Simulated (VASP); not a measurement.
# CsRb (Cmmm) in VASP: single point with PBEsol

Aim: the single point of CsRb with PBEsol.

Program: VASP 6.6.1. These are calculated values, not measurements. Logs are shortened: lines on timing, memory, paths and dates and some standing lists are left out, and cuts for length are marked.

**1. The structure**

Symmetry: Cmmm, No. 65, orthorhombic system. The conventional cell has a = 5.836 Å, b = 8.217 Å, c = 8.092 Å, α = 90.00°, β = 90.00°, γ = 90.00°.

The cell comes from a database or a generator and needn't be the stable form of this composition.

**2. Single point, PBEsol**

Input file INCAR:

```
SYSTEM = CsRb
  PREC = Accurate
  ENCUT = 520
  EDIFF = 1E-6
  ISMEAR = 0
  SIGMA = 0.1
  LREAL = .FALSE.
  LASPH = .TRUE.
  NELM = 100
  ALGO = Fast
  ISIF = 2
  LWAVE = .FALSE.
  LCHARG = .FALSE.
  GGA = PS
  NBANDS = 16
```

Input file KPOINTS:

```
regular mesh
0
G
  10 10 6
  0 0 0
```

Input file POSCAR:

```
CsRb
1.0
    2.9178172826     -4.1083043546      0.0000000000
    2.9178172826      4.1083043546      0.0000000000
    0.0000000000      0.0000000000      8.0917485120
Cs Rb
1 1
Direct
    0.0000000000      0.0000000000      0.0000000000
    0.5000000000      0.5000000000      0.5000000000
```

Potentials or basis: VASP PAW PBE potentials, release 64 (Cs_sv, Rb_sv).

Launch:

```
> cat potpaw_PBE.64/Cs_sv/POTCAR potpaw_PBE.64/Rb_sv/POTCAR > POTCAR
> mpirun -np 1 vasp_std > vasp.out
```

OUTCAR:

```text
SYSTEM = CsRb
   PREC = Accurate
   ENCUT = 520
   EDIFF = 1E-6
   ISMEAR = 0
   LREAL = .FALSE.
   LASPH = .TRUE.
   NELM = 100
   ISIF = 2
   GGA = PS

 ion  position               nearest neighbor table
   1  0.000  0.000  0.000-
   2  0.500  0.500  0.500-

  LATTYP: Found a base centered orthorhombic cell.
 ALAT       =     5.8356345652
 B/A-ratio  =     1.4080060390
 C/A-ratio  =     1.3866098745

  Lattice vectors:

 A1 = (   2.9178172826,  -4.1083043546,   0.0000000000)
 A2 = (   2.9178172826,   4.1083043546,   0.0000000000)
 A3 = (   0.0000000000,   0.0000000000,   8.0917485120)

Analysis of symmetry for initial positions (statically):
=====================================================================
 Subroutine PRICEL returns:
 Original cell was already a primitive cell.

 Routine SETGRP: Setting up the symmetry group for a
 base centered orthorhombic supercell.

 Subroutine GETGRP returns: Found  8 space group operations
 (whereof  8 operations were pure point group operations)
 out of a pool of  8 trial point group operations.

The static configuration has the point symmetry D_2h.

Analysis of symmetry for dynamics (positions and initial velocities):
=====================================================================
 Subroutine PRICEL returns:
 Original cell was already a primitive cell.

 Routine SETGRP: Setting up the symmetry group for a
 base centered orthorhombic supercell.

 Subroutine GETGRP returns: Found  8 space group operations
 (whereof  8 operations were pure point group operations)
 out of a pool of  8 trial point group operations.

The dynamic configuration has the point symmetry D_2h.

 Subroutine INISYM returns: Found  8 space group operations
 (whereof  8 operations are pure point group operations),
 and found     1 'primitive' translations

----------------------------------------------------------------------------------------

                                     Primitive cell

  volume of cell :     193.9961

  direct lattice vectors                    reciprocal lattice vectors
     2.917817283 -4.108304355  0.000000000     0.171360970 -0.121704712  0.000000000
     2.917817283  4.108304355  0.000000000     0.171360970  0.121704712  0.000000000
     0.000000000  0.000000000  8.091748512     0.000000000  0.000000000  0.123582684

  length of vectors
     5.039029903  5.039029903  8.091748512     0.210182347  0.210182347  0.123582684

  position of ions in fractional coordinates (direct lattice)
     0.000000000  0.000000000  0.000000000
     0.500000000  0.500000000  0.500000000

  ion indices of the primitive-cell ions
   primitive index   ion index
                 1           1
                 2           2

----------------------------------------------------------------------------------------

 KPOINTS: regular mesh

Automatic generation of k-mesh.
 Grid dimensions read from file:
 generate k-points for:   10   10    6

 Generating k-lattice:

  Cartesian coordinates                     Fractional coordinates (reciprocal lattice)
     0.017136097 -0.012170471  0.000000000     0.100000000  0.000000000  0.000000000
     0.017136097  0.012170471  0.000000000     0.000000000  0.100000000  0.000000000
     0.000000000  0.000000000  0.020597114     0.000000000  0.000000000  0.166666667

  Length of vectors
     0.021018235  0.021018235  0.020597114

  Shift w.r.t. Gamma in fractional coordinates (k-lattice)
     0.000000000  0.000000000  0.000000000

 Subroutine IBZKPT returns following result:
 ===========================================

 Found    124 irreducible k-points:

 Following reciprocal coordinates:
            Coordinates               Weight
  0.000000  0.000000  0.000000      1.000000
  0.100000 -0.000000  0.000000      4.000000
  0.200000 -0.000000  0.000000      4.000000
  0.300000  0.000000  0.000000      4.000000
  0.400000 -0.000000  0.000000      4.000000
  0.500000 -0.000000  0.000000      2.000000
[... 16 lines left out ...]
  0.300000  0.300000  0.000000      2.000000
  0.400000  0.300000  0.000000      4.000000
 [... further k-points ...]
   k-points           NKPTS =    124   k-points in BZ     NKDIM =    124   number of bands    NBANDS=     16
   number of dos      NEDOS =    301   number of ions     NIONS =      2
   total plane-waves  NPLWV =  96000
   dimension x,y,z NGX =    40 NGY =   40 NGZ =   60
   dimension x,y,z NGXF=    80 NGYF=   80 NGZF=  120
   ions per type =               1   1
   NGX,Y,Z   is equivalent  to a cutoff of  13.20, 13.20, 12.33 a.u.
   NGXF,Y,Z  is equivalent  to a cutoff of  26.39, 26.39, 24.65 a.u.
 SYSTEM =  CsRb
   PREC   = accura    normal or accurate (medium, high low for compatibility)
   ISTART =      0    job   : 0-new  1-cont  2-samecut
   ICHARG =      2    charge: 1-file 2-atom 10-const
   ISPIN  =      1    spin polarized calculation?
   LNONCOLLINEAR =      F non collinear calculations
   LSORBIT =      F    spin-orbit coupling
   LASPH  =      T    aspherical Exc in radial PAW
   ENCUT  =  520.0 eV  38.22 Ry    6.18 a.u.   9.37  9.37 15.05*2*pi/ulx,y,z
   NELM   =    100;   NELMIN=  2; NELMDL= -5     # of ELM steps
   EDIFF  = 0.1E-05   stopping-criterion for ELM
   LREAL  =      F    real-space projection
   EDIFFG = 0.1E-04   stopping-criterion for IOM
   NSW    =      0    number of steps for IOM
   IBRION =     -1    ionic relax: 0-MD 1-quasi-New 2-CG
   NFREE  =      0    steps in history (QN), initial steepest desc. (CG)
   ISIF   =      2    stress and relaxation
   ISYM   =      2    0-nonsym 1-usesym 2-fastsym
   POTIM  = 0.5000    time-step for ionic-motion
   TEBEG  =    0.0;   TEEND  =   0.0 temperature during run
   PSTRESS=    0.0 pullay stress
   NELECT =      18.0000    total number of electrons
   NUPDOWN=      -1.0000    fix difference up-down
   EMIN   =  10.00;   EMAX   =-10.00  energy-range for DOS
   EFERMI =   0.00;   METHOD = LEGACY
   ISMEAR =     0;   SIGMA  =   0.10  broadening in eV -4-tet -1-fermi 0-gaus
   EFERMI_NEDOS =   21; number of points for ismear=-14 and -15
   IALGO  =     68    algorithm
   IMIX   =      4    mixing-type and parameters
     AMIX     =   0.40;   BMIX     =  1.00
     AMIX_MAG =   1.60;   BMIX_MAG =  1.00
  volume/ion in A,a.u.               =      97.00       654.58
  Fermi-wavevector in a.u.,A,eV,Ry     =   0.741142  1.400555  7.473560  0.549291
  Thomas-Fermi vector in A             =   1.835712
   LORBIT       =      0    0 simple, 1 ext, 2 COOP (PROOUT), +10 PAW based schemes
   GGA     = PS    functional components
   LHFCALC =     F    Hartree Fock is set to
   AEXX    =    0.0000 exact exchange contribution
   IVDW    =     0    specifies the selected vdW correction
   LEPSILON=     F    determine dielectric tensor
   LRPA    =     F    only Hartree local field effects (RPA)
 non-spin polarized calculation
 RMM-DIIS sequential band-by-band and
 Gauss-broadening in eV      SIGMA  =   0.10
  energy-cutoff  :      520.00
  volume of cell :      194.00
 maximum number of plane-waves:      5256
 NGX is ok and might be reduce to    40
   NGX = 19   NGY = 19   NGZ = 31

 number of electron      18.0000001 magnetization

 Free energy of the ion-electron system (eV)
  ---------------------------------------------------
  ext. energy  EPLUGINS =         0.00000000
  ---------------------------------------------------
  free energy    TOTEN  =        -1.96374296 eV

  energy without entropy =       -1.95079991  energy(sigma->0) =       -1.95727144

 E-fermi :   0.3159     XC(G=0):  -5.6537

 val. band max:        0.3149415901   @ k =   0.5000  -0.0000   0.3333
 cond. band min:       0.3209390811   @ k =   0.5000   0.4000   0.0000
 fundamental gap:      0.0059974910
 Fermi energy:         0.3159002213

 k-point     1 :       0.0000    0.0000    0.0000
  band No.  band energies     occupation
      1     -28.5134      2.00000
      2     -23.4806      2.00000
      3     -12.6219      2.00000
      4     -12.5841      2.00000
      5     -12.5637      2.00000
      6     -10.2724      2.00000
[... 8 lines left out ...]
     15       3.6287      0.00000
     16       3.9165      0.00000

 k-point     2 :       0.1000   -0.0000    0.0000
  band No.  band energies     occupation
      1     -28.5133      2.00000
      2     -23.4799      2.00000
      3     -12.6212      2.00000
      4     -12.5867      2.00000
      5     -12.5664      2.00000
      6     -10.2707      2.00000
[... 8 lines left out ...]
     15       3.5640      0.00000
     16       3.8637      0.00000

 k-point     3 :       0.2000   -0.0000    0.0000
  band No.  band energies     occupation
      1     -28.5129      2.00000
      2     -23.4782      2.00000
      3     -12.6193      2.00000
      4     -12.5963      2.00000
      5     -12.5707      2.00000
      6     -10.2662      2.00000
[... 8 lines left out ...]
     15       3.5772      0.00000
     16       3.8475      0.00000

 k-point     4 :       0.3000    0.0000    0.0000
  band No.  band energies     occupation
      1     -28.5125      2.00000
      2     -23.4761      2.00000
      3     -12.6170      2.00000
      4     -12.6110      2.00000
      5     -12.5730      2.00000
      6     -10.3088      2.00000
[... 8 lines left out ...]
     15       3.7688      0.00000
     16       3.8934      0.00000

 k-point     5 :       0.4000   -0.0000    0.0000
  band No.  band energies     occupation
      1     -28.5121      2.00000
      2     -23.4743      2.00000
      3     -12.6236      2.00000
      4     -12.6151      2.00000
      5     -12.5740      2.00000
      6     -10.3495      2.00000
[... 8 lines left out ...]
     15       3.7947      0.00000
     16       4.1600      0.00000

 k-point     6 :       0.5000   -0.0000    0.0000
  band No.  band energies     occupation
      1     -28.5120      2.00000
      2     -23.4737      2.00000
      3     -12.6285      2.00000
      4     -12.6144      2.00000
      5     -12.5743      2.00000
      6     -10.3650      2.00000
[... 8 lines left out ...]
     15       3.8119      0.00000
     16       4.0828      0.00000

 k-point     7 :       0.1000    0.1000    0.0000
  band No.  band energies     occupation
      1     -28.5131      2.00000
      2     -23.4791      2.00000
      3     -12.6202      2.00000
      4     -12.5904      2.00000
      5     -12.5695      2.00000
      6     -10.2688      2.00000
[... 8 lines left out ...]
     15       3.5354      0.00000
     16       3.5531      0.00000

 k-point     8 :       0.2000    0.1000    0.0000
  band No.  band energies     occupation
      1     -28.5128      2.00000
      2     -23.4774      2.00000
      3     -12.6182      2.00000
      4     -12.5991      2.00000
      5     -12.5753      2.00000
      6     -10.2660      2.00000
[... 8 lines left out ...]
     15       3.3232      0.00000
     16       3.6819      0.00000

 k-point     9 :       0.3000    0.1000    0.0000
  band No.  band energies     occupation
      1     -28.5123      2.00000
      2     -23.4753      2.00000
      3     -12.6160      2.00000
      4     -12.6123      2.00000
      5     -12.5784      2.00000
      6     -10.3128      2.00000
[... 8 lines left out ...]
     15       3.3843      0.00000
     16       3.5464      0.00000
[... 172 lines left out ...]
 k-point    19 :       0.5000    0.2000    0.0000
  band No.  band energies     occupation
      1     -28.5116      2.00000
      2     -23.4718      2.00000
      3     -12.6249      2.00000
      4     -12.6131      2.00000
      5     -12.5905      2.00000
      6     -10.3550      2.00000
[... 8 lines left out ...]
     15       3.5931      0.00000
     16       3.7956      0.00000

 k-point    20 :      -0.4000    0.2000    0.0000
  band No.  band energies     occupation
      1     -28.5118      2.00000
      2     -23.4726      2.00000
      3     -12.6187      2.00000
      4     -12.6143      2.00000
      5     -12.5894      2.00000
      6     -10.3368      2.00000
[... 8 lines left out ...]
     15       3.8203      0.00000
     16       3.8549      0.00000

 k-point    21 :      -0.3000    0.2000    0.0000
  band No.  band energies     occupation
      1     -28.5121      2.00000
      2     -23.4744      2.00000
      3     -12.6161      2.00000
      4     -12.6055      2.00000
      5     -12.5890      2.00000
      6     -10.2962      2.00000
[... 8 lines left out ...]
     15       3.2776      0.00000
     16       4.1123      0.00000

 k-point    22 :      -0.2000    0.2000    0.0000
  band No.  band energies     occupation
      1     -28.5125      2.00000
      2     -23.4764      2.00000
      3     -12.6180      2.00000
      4     -12.5935      2.00000
      5     -12.5860      2.00000
      6     -10.2609      2.00000
[... 8 lines left out ...]
     15       3.0969      0.00000
     16       3.9665      0.00000

 k-point    23 :       0.3000    0.3000    0.0000
  band No.  band energies     occupation
      1     -28.5116      2.00000
      2     -23.4719      2.00000
      3     -12.6129      2.00000
      4     -12.6114      2.00000
      5     -12.6047      2.00000
      6     -10.3065      2.00000
[... 8 lines left out ...]
     15       3.1230      0.00000
     16       3.2059      0.00000

 k-point    24 :       0.4000    0.3000    0.0000
  band No.  band energies     occupation
      1     -28.5113      2.00000
      2     -23.4705      2.00000
      3     -12.6191      2.00000
      4     -12.6120      2.00000
      5     -12.6060      2.00000
      6     -10.3412      2.00000
[... 8 lines left out ...]
     15       3.3484      0.00000
     16       3.3657      0.00000

 [... further k-points ...]

------------------------ aborting loop because EDIFF is reached ----------------------------------------

  FORCE on cell =-STRESS in cart. coord.  units (eV):
  Direction    XX          YY          ZZ          XY          YZ          ZX
  --------------------------------------------------------------------------------------
  -------------------------------------------------------------------------------------
  Total       -0.0056220     -0.0183220     -0.0086334      0.0000000      0.0000000      0.0000000
  in kB       -0.0464306     -0.1513182     -0.0713019      0.0000000      0.0000000      0.0000000
  external PRESSURE =      -0.0896836 kB  Pullay stress =       0.0000000 kB

 VOLUME and BASIS-vectors are now :
 -----------------------------------------------------------------------------
  energy-cutoff  :      520.00
  volume of cell :      194.00
      direct lattice vectors                 reciprocal lattice vectors
     2.917817283 -4.108304355  0.000000000     0.171360970 -0.121704712  0.000000000
     2.917817283  4.108304355  0.000000000     0.171360970  0.121704712  0.000000000
     0.000000000  0.000000000  8.091748512     0.000000000  0.000000000  0.123582684

 POSITION                                       TOTAL-FORCE (eV/Angst)
 -----------------------------------------------------------------------------------
      0.00000      0.00000      0.00000         0.000000      0.000000      0.000000
      2.91782      0.00000      4.04587        -0.000000      0.000000      0.000000
 -----------------------------------------------------------------------------------
    total drift:                                0.000000      0.000000     -0.000000

  FREE ENERGIE OF THE ION-ELECTRON SYSTEM (eV)
  ---------------------------------------------------
  free  energy   TOTEN  =        -1.9637429647 eV

  energy  without entropy=       -1.9507999143  energy(sigma->0) =       -1.95727144
```

It took 5.3 min on 1 thread of Intel Xeon Platinum 8488C (Sapphire Rapids), shared host; peak memory 0.56 GiB.

What came out:

```yaml
Free_energy: -1.9637 eV
Pressure: 0.0 GPa
Band_gap_on_the_k_mesh: none (metal or under the smearing width)
```

Caveat: the PAW data sets were made with another functional, which shifts forces and pressure a little.
